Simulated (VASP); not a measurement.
# Cr2AgS4 (P2/m) in VASP: single point with LDA+U

Aim: the single point of Cr2AgS4 with LDA+U.

All numbers are computed with VASP 6.6.1; they aren't measurements. Logs are shortened: lines on timing, memory, paths and dates and some standing lists are left out, and cuts for length are marked.

## Step 1: The cell of the first run

It takes space group P2/m (No. 10, monoclinic). The conventional cell has a = 5.948 Å, b = 3.470 Å, c = 6.383 Å, α = 90.00°, β = 91.85°, γ = 90.00°. Cr (site symmetry 2/m) has 6 S at 2.38 to 2.39 Å within 3.1 Å. Within 3.2 Å of Cr (site symmetry 2/m) lie 6 S at 2.40 Å and 2 Ag at 3.19 Å. Ag (site symmetry 2/m) has 6 S at 2.67 to 2.77 Å and 2 Cr at 3.19 Å and 2 Ag at 3.47 Å within 3.5 Å. Within 3.1 Å of S (site symmetry m) lie 3 Cr at 2.38 to 2.40 Å and 1 Ag at 2.67 Å. Within 3.5 Å of S (site symmetry m) lie 3 Cr at 2.39 to 2.40 Å and 2 Ag at 2.77 Å and 9 S at 3.32 to 3.47 Å.

## Step 2: Single point, LDA+U, collinear spin, antiferromagnetic start

File INCAR:

```
SYSTEM = Cr2AgS4
PREC = Accurate
ENCUT = 520
EDIFF = 1E-6
ISMEAR = -1
SIGMA = 0.05
LREAL = .False.
LASPH = .True.
NELM = 150
ALGO = Normal
ISIF = 2
LWAVE = .False.
LCHARG = .False.
ISPIN = 2
MAGMOM = 3.23 -3.23 3.25 -3.25 0.01 -0.01 0.17 -0.17 -0.08 0.08 -0.17 0.17 -0.05 0.05
LORBIT = 11
LMAXMIX = 4
LDAU = .True.
LDAUTYPE = 2
LDAUL = 2 -1 -1
LDAUU = 4.55 0 0
LDAUJ = 0 0 0
LDAUPRINT = 1
GGA = CA
NBANDS = 76
KPAR = 4
```

File KPOINTS:

```
regular mesh
0
Gamma
  2 8 4
  0 0 0
```

File POSCAR:

```
Cr2AgS4
1.0
   11.8961800000      0.0000000000      0.0000000000
    0.0000000000      3.4699410000      0.0000000000
    5.7423990000      0.0000000000      6.3794600000
Cr Ag S
4 2 8
Direct
    0.2500000000      0.5000000000      0.0000000000
    0.7500000000      0.5000000000      0.0000000000
    0.0000000000      0.0000000000      0.0000000000
    0.5000000000      0.0000000000      0.0000000000
    0.7500000000      0.0000000000      0.5000000000
    0.2500000000      0.0000000000      0.5000000000
    0.7680150000      0.0000000000      0.7940460000
    0.2680150000      0.0000000000      0.7940460000
    0.0173195000      0.5000000000      0.7909810000
    0.5173195000      0.5000000000      0.7909810000
    0.9826805000      0.5000000000      0.2090190000
    0.4826805000      0.5000000000      0.2090190000
    0.2319850000      0.0000000000      0.2059540000
    0.7319850000      0.0000000000      0.2059540000
```

Potentials or basis: VASP PAW LDA potentials, release 64 (Cr_pv, Ag, S).

Run with:

```sh
$ cat potpaw_LDA.64/Cr_pv/POTCAR potpaw_LDA.64/Ag/POTCAR potpaw_LDA.64/S/POTCAR > POTCAR
$ mpirun -np 4 vasp_std > vasp.out
```

OUTCAR:

```text
SYSTEM = Cr2AgS4
   PREC = Accurate
   ENCUT = 520
   EDIFF = 1E-6
   ISMEAR = -1
   LREAL = .False.
   LASPH = .True.
   NELM = 150
   ISIF = 2
   ISPIN = 2
   LORBIT = 11
   GGA = CA

 ion  position               nearest neighbor table
   1  0.250  0.500  0.000-   8 2.38  13 2.38   8 2.38  13 2.38  11 2.39  10 2.39
   2  0.750  0.500  0.000-   7 2.38  14 2.38   7 2.38  14 2.38  12 2.39   9 2.39
   3  0.000  0.000  0.000-   8 2.40  14 2.40  11 2.40   9 2.40   9 2.40  11 2.40   5 3.19   6 3.19

   4  0.500  0.000  0.000-   7 2.40  13 2.40  12 2.40  10 2.40  10 2.40  12 2.40   6 3.19   5 3.19

   5  0.750  0.000  0.500-   7 2.67  14 2.67  11 2.77  10 2.77  10 2.77  11 2.77   4 3.19   3 3.19
[... 20 lines left out ...]
 A1 = (   5.7423990000,   0.0000000000,   6.3794600000)
 A2 = (   0.0000000000,  -3.4699410000,   0.0000000000)
 A3 = (   6.1537810000,   0.0000000000,  -6.3794600000)

Analysis of symmetry for initial positions (statically):
=====================================================================
 Subroutine PRICEL returns following result:

  LATTYP: Found a simple monoclinic cell.
 ALAT       =     5.9480900000
 B/A-ratio  =     0.5833706282
 C/A-ratio  =     1.0730797878
 COS(beta)  =    -0.0322259511
[... 12 lines left out ...]
 Subroutine GETGRP returns: Found  4 space group operations
 (whereof  4 operations were pure point group operations)
 out of a pool of  4 trial point group operations.

The static configuration has the point symmetry C_2h.

Analysis of symmetry for dynamics (positions and initial velocities):
=====================================================================
 Subroutine PRICEL returns following result:

  LATTYP: Found a simple monoclinic cell.
 ALAT       =     5.9480900000
 B/A-ratio  =     0.5833706282
 C/A-ratio  =     1.0730797878
 COS(beta)  =    -0.0322259511
[... 12 lines left out ...]
 Subroutine GETGRP returns: Found  4 space group operations
 (whereof  4 operations were pure point group operations)
 out of a pool of  4 trial point group operations.

The dynamic configuration has the point symmetry C_2h.

Analysis of structural, dynamic, and magnetic symmetry:
=====================================================================
 Subroutine PRICEL returns following result:

  LATTYP: Found a simple monoclinic cell.
 ALAT       =     5.9480900000
 B/A-ratio  =     0.5833706282
 C/A-ratio  =     1.0730797878
 COS(beta)  =    -0.0322259511
[... 12 lines left out ...]
 Subroutine GETGRP returns: Found  2 space group operations
 (whereof  2 operations were pure point group operations)
 out of a pool of  4 trial point group operations.

The overall configuration has the point symmetry C_1h.

 Subroutine INISYM returns: Found  2 space group operations
 (whereof  2 operations are pure point group operations),
 and found     2 'primitive' translations

----------------------------------------------------------------------------------------

                                     Primitive cell

  volume of cell :     131.6690

  direct lattice vectors                    reciprocal lattice vectors
     5.948090000  0.000000000  0.000000000     0.168121195  0.000000000  0.005420681
     0.000000000  3.469941000  0.000000000     0.000000000  0.288189338  0.000000000
    -0.205691000  0.000000000  6.379460000     0.000000000  0.000000000  0.156753079

  length of vectors
     5.948090000  3.469941000  6.382775155     0.168208561  0.288189338  0.156753079

  position of ions in fractional coordinates (direct lattice)
     0.500000000  0.500000000  0.000000000
     0.000000000  0.000000000  0.000000000
     0.000000000  0.000000000  0.500000000
     0.330076000  0.000000000  0.794046000
     0.825620000  0.500000000  0.790981000
     0.174380000  0.500000000  0.209019000
     0.669924000  0.000000000  0.205954000

  ion indices of the primitive-cell ions
   primitive index   ion index
                 1           1
                 2           3
                 3           6
                 4           8
                 5           9
                 6          12
                 7          13

----------------------------------------------------------------------------------------

 KPOINTS: regular mesh
[... 77 lines left out ...]
   TEBEG  =    0.0;   TEEND  =   0.0 temperature during run
   PSTRESS=    0.0 pullay stress
   NELECT =     118.0000    total number of electrons
   NUPDOWN=      -1.0000    fix difference up-down
   EMIN   =  10.00;   EMAX   =-10.00  energy-range for DOS
   EFERMI =   0.00;   METHOD = LEGACY
   ISMEAR =    -1;   SIGMA  =   0.05  broadening in eV -4-tet -1-fermi 0-gaus
   EFERMI_NEDOS =   21; number of points for ismear=-14 and -15
   IALGO  =     38    algorithm
   IMIX   =      4    mixing-type and parameters
     AMIX     =   0.40;   BMIX     =  1.00
     AMIX_MAG =   1.60;   BMIX_MAG =  1.00
  volume/ion in A,a.u.               =      18.81       126.94
  Fermi-wavevector in a.u.,A,eV,Ry     =   1.252750  2.367354 21.352737  1.569382
  Thomas-Fermi vector in A             =   2.386635
   LORBIT       =     11    0 simple, 1 ext, 2 COOP (PROOUT), +10 PAW based schemes
 LDA+U is selected, type is set to LDAUTYPE =  2
   angular momentum for each species LDAUL =     2   -1   -1
   U (eV)           for each species LDAUU =   4.5  0.0  0.0
   J (eV)           for each species LDAUJ =   0.0  0.0  0.0
   GGA     = CA    functional components
   LHFCALC =     F    Hartree Fock is set to
   AEXX    =    0.0000 exact exchange contribution
   IVDW    =     0    specifies the selected vdW correction
   LEPSILON=     F    determine dielectric tensor
   LRPA    =     F    only Hartree local field effects (RPA)
 spin polarized calculation
  energy-cutoff  :      520.00
  volume of cell :      263.34
 maximum number of plane-waves:      7116
 NGX is ok and might be reduce to    90
   NGX = 45   NGY = 13   NGZ = 31

 number of electron     118.0000036 magnetization      -0.0000000

atom =   1  type =  1  l = 2

 onsite density matrix

spin component  1
[... 116 lines left out ...]
  o =  0.0370  v =  0.0000  0.0000  0.9831 -0.1193 -0.1385  0.0000  0.0000  0.0000  0.0000  0.0000      0.0000  0.0000  0.0000  0.0000  0.0000  0.0000  0.0000  0.0000  0.0000  0.0000
  o =  0.0382  v = -0.8274  0.5616 -0.0000 -0.0000  0.0000  0.0000  0.0000  0.0000  0.0000  0.0000      0.0000  0.0000  0.0000  0.0000  0.0000  0.0000  0.0000  0.0000  0.0000  0.0000
  o =  0.0384  v =  0.0000  0.0000  0.1823  0.5809  0.7933  0.0000  0.0000  0.0000  0.0000  0.0000      0.0000  0.0000  0.0000  0.0000  0.0000  0.0000  0.0000  0.0000  0.0000  0.0000
  o =  0.2071  v = -0.5616 -0.8274  0.0000  0.0000 -0.0000  0.0000  0.0000  0.0000  0.0000  0.0000      0.0000  0.0000  0.0000  0.0000  0.0000  0.0000  0.0000  0.0000  0.0000  0.0000
  o =  0.2116  v =  0.0000 -0.0000 -0.0142 -0.8052  0.5928  0.0000  0.0000  0.0000  0.0000  0.0000      0.0000  0.0000  0.0000  0.0000  0.0000  0.0000  0.0000  0.0000  0.0000  0.0000
  o =  0.4160  v =  0.0000  0.0000  0.0000  0.0000  0.0000  0.5559  0.8313 -0.0000  0.0000  0.0000      0.0000  0.0000  0.0000  0.0000  0.0000  0.0000  0.0000  0.0000  0.0000  0.0000
  o =  0.4346  v =  0.0000  0.0000  0.0000  0.0000  0.0000  0.0000  0.0000  0.0282  0.8075 -0.5893      0.0000  0.0000  0.0000  0.0000  0.0000  0.0000  0.0000  0.0000  0.0000  0.0000
  o =  0.9077  v =  0.0000  0.0000  0.0000  0.0000  0.0000  0.0000  0.0000  0.0723 -0.5896 -0.8045      0.0000  0.0000  0.0000  0.0000  0.0000  0.0000  0.0000  0.0000  0.0000  0.0000
  o =  0.9085  v =  0.0000  0.0000  0.0000  0.0000  0.0000 -0.8313  0.5559 -0.0000  0.0000  0.0000      0.0000  0.0000  0.0000  0.0000  0.0000  0.0000  0.0000  0.0000  0.0000  0.0000
  o =  0.9201  v =  0.0000  0.0000  0.0000  0.0000  0.0000  0.0000 -0.0000 -0.9970 -0.0199 -0.0749      0.0000  0.0000  0.0000  0.0000  0.0000  0.0000  0.0000  0.0000  0.0000  0.0000

 number of electron     118.0000036 magnetization       0.0000000

 Free energy of the ion-electron system (eV)
  ---------------------------------------------------
  ext. energy  EPLUGINS =         0.00000000
  ---------------------------------------------------
  free energy    TOTEN  =       -80.48051213 eV

  energy without entropy =      -80.42589109  energy(sigma->0) =      -80.45320161

 E-fermi :   4.6564     XC(G=0): -10.5618

 val. band max:        4.6494474568   @ k =   0.0000   0.2500   0.2500
 cond. band min:       4.6683202417   @ k =   0.5000   0.3750   0.5000
 fundamental gap:      0.0188727849
 Fermi energy:         4.6563511246

 spin component 1

 k-point     1 :       0.0000    0.0000    0.0000
  band No.  band energies     occupation
      1     -38.6768      1.00000
      2     -38.6581      1.00000
      3     -38.6494      1.00000
      4     -38.6431      1.00000
      5     -38.6246      1.00000
      6     -38.6138      1.00000
[... 3545 lines left out ...]
     70       8.7782      0.00000
     71       8.8555      0.00000

 [... further k-points ...]

 [bands above 71 left out]

------------------------ aborting loop because EDIFF is reached ----------------------------------------

  FORCE on cell =-STRESS in cart. coord.  units (eV):
  Direction    XX          YY          ZZ          XY          YZ          ZX
  --------------------------------------------------------------------------------------
  -------------------------------------------------------------------------------------
  Total       -4.5564797     -3.2465427     -6.5439449      0.0000000      0.0000000     -1.1208500
  in kB      -27.7221228    -19.7523227    -39.8140793      0.0000000      0.0000000     -6.8193743
  external PRESSURE =     -29.0961749 kB  Pullay stress =       0.0000000 kB

 VOLUME and BASIS-vectors are now :
 -----------------------------------------------------------------------------
  energy-cutoff  :      520.00
  volume of cell :      263.34
      direct lattice vectors                 reciprocal lattice vectors
    11.896180000  0.000000000  0.000000000     0.084060598  0.000000000 -0.075666199
     0.000000000  3.469941000  0.000000000     0.000000000  0.288189338  0.000000000
     5.742399000  0.000000000  6.379460000     0.000000000  0.000000000  0.156753079

 POSITION                                       TOTAL-FORCE (eV/Angst)
 -----------------------------------------------------------------------------------
      2.97404      1.73497      0.00000         0.097931     -0.000000      0.040661
      8.92213      1.73497      0.00000         0.097931      0.000000      0.040661
      0.00000      0.00000      0.00000        -0.125502     -0.000000     -0.042549
      5.94809      0.00000      0.00000        -0.125502     -0.000000     -0.042549
     11.79333      0.00000      3.18973        -0.014473     -0.000000      0.008570
      5.84524      0.00000      3.18973        -0.014473     -0.000000      0.008570
     13.69617      0.00000      5.06558        -0.283522     -0.000000     -0.242235
      7.74808      0.00000      5.06558        -0.283522     -0.000000     -0.242235
      4.74816      1.73497      5.04603         0.262771     -0.000000     -0.597532
     10.69625      1.73497      5.04603         0.262771      0.000000     -0.597532
     12.89041      1.73497      1.33343        -0.152512     -0.000000      0.456031
      6.94232      1.73497      1.33343        -0.152512     -0.000000      0.456031
      3.94241      0.00000      1.31388         0.215306     -0.000000      0.377054
      9.89050      0.00000      1.31388         0.215306     -0.000000      0.377054
 -----------------------------------------------------------------------------------
    total drift:                                0.000247      0.000000     -0.000017

  FREE ENERGIE OF THE ION-ELECTRON SYSTEM (eV)
  ---------------------------------------------------
  free  energy   TOTEN  =       -80.4805121259 eV

  energy  without entropy=      -80.4258910935  energy(sigma->0) =      -80.45320161

 total charge

# of ion       s       p       d       tot
------------------------------------------
    1        0.301   6.302   4.094  10.696
    2        0.301   6.302   4.094  10.696
    3        0.294   6.300   4.092  10.686
    4        0.294   6.300   4.092  10.686
    5        0.284   0.225   9.214   9.723
    6        0.284   0.225   9.214   9.723
    7        1.343   2.357   0.000   3.700
    8        1.343   2.357   0.000   3.700
    9        1.341   2.364   0.000   3.705
   10        1.341   2.364   0.000   3.705
   11        1.342   2.361   0.000   3.703
   12        1.342   2.361   0.000   3.703
   13        1.343   2.362   0.000   3.704
   14        1.343   2.362   0.000   3.704
--------------------------------------------------
tot         12.497  44.540  34.799  91.836

 magnetization (x)

# of ion       s       p       d       tot
------------------------------------------
    1        0.028   0.027   3.029   3.084
    2       -0.028  -0.027  -3.029  -3.084
    3        0.028   0.028   3.046   3.101
    4       -0.028  -0.028  -3.046  -3.101
    5        0.001  -0.001   0.006   0.007
    6       -0.001   0.001  -0.006  -0.007
    7        0.005   0.107   0.000   0.112
    8       -0.005  -0.107   0.000  -0.112
    9       -0.002  -0.049   0.000  -0.052
   10        0.002   0.049   0.000   0.052
   11       -0.005  -0.106   0.000  -0.111
   12        0.005   0.106   0.000   0.111
   13       -0.002  -0.032   0.000  -0.034
   14        0.002   0.032   0.000   0.034
--------------------------------------------------
tot          0.000   0.000   0.000   0.000
```

Run time: 6 min. Hardware: 4 MPI ranks of Intel Xeon Platinum 8488C (Sapphire Rapids), shared host; peak memory 0.9 GiB.

Results:

```
Free energy                                           : -80.4805 eV
Pressure                                              : -2.9 GPa
Largest force                                         : 0.653 eV/Å
Band gap on the k mesh                                : zero (filled and empty bands overlap)
Net moment                                            : 0.00 μB per cell
Site moments                                          : Cr +3.08, -3.08, +3.10, -3.10; Ag +0.01, -0.01; S +0.11, -0.11, -0.05, +0.05, -0.03, +0.03 (each value once) μB
Valence electrons inside the program's atomic spheres : Cr 10.70, 10.69 (each value once); Ag 9.72; S 3.70, 3.71 (each value once)
```

Forces in eV/Å, atoms in the order of the input:
```
Cr   0.098  0.000  0.041
Cr   0.098  0.000  0.041
Cr  -0.126  0.000 -0.043
Cr  -0.126  0.000 -0.043
Ag  -0.014  0.000  0.009
Ag  -0.014  0.000  0.009
S   -0.284  0.000 -0.242
S   -0.284  0.000 -0.242
S    0.263  0.000 -0.598
S    0.263  0.000 -0.598
S   -0.153  0.000  0.456
S   -0.153  0.000  0.456
S    0.215  0.000  0.377
S    0.215  0.000  0.377
```

Eigenvalues of the final occupation matrices:
| site | spin | trace | eigenvalues |
| --- | --- | --- | --- |
| site 1 d | 1 | 3.58 | 0.42 0.43 0.90 0.91 0.92 |
| site 1 d | 2 | 0.54 | 0.04 0.04 0.04 0.20 0.22 |
| site 2 d | 1 | 0.54 | 0.04 0.04 0.04 0.20 0.22 |
| site 2 d | 2 | 3.58 | 0.42 0.43 0.90 0.91 0.92 |
| site 3 d | 1 | 3.59 | 0.42 0.43 0.91 0.91 0.92 |
| site 3 d | 2 | 0.53 | 0.04 0.04 0.04 0.21 0.21 |
| site 4 d | 1 | 0.53 | 0.04 0.04 0.04 0.21 0.21 |
| site 4 d | 2 | 3.59 | 0.42 0.43 0.91 0.91 0.92 |

Caveat: the antiferromagnetic order is the one typed at the start, and another may lie lower. The state reached can hang on the start; a lower one may exist.
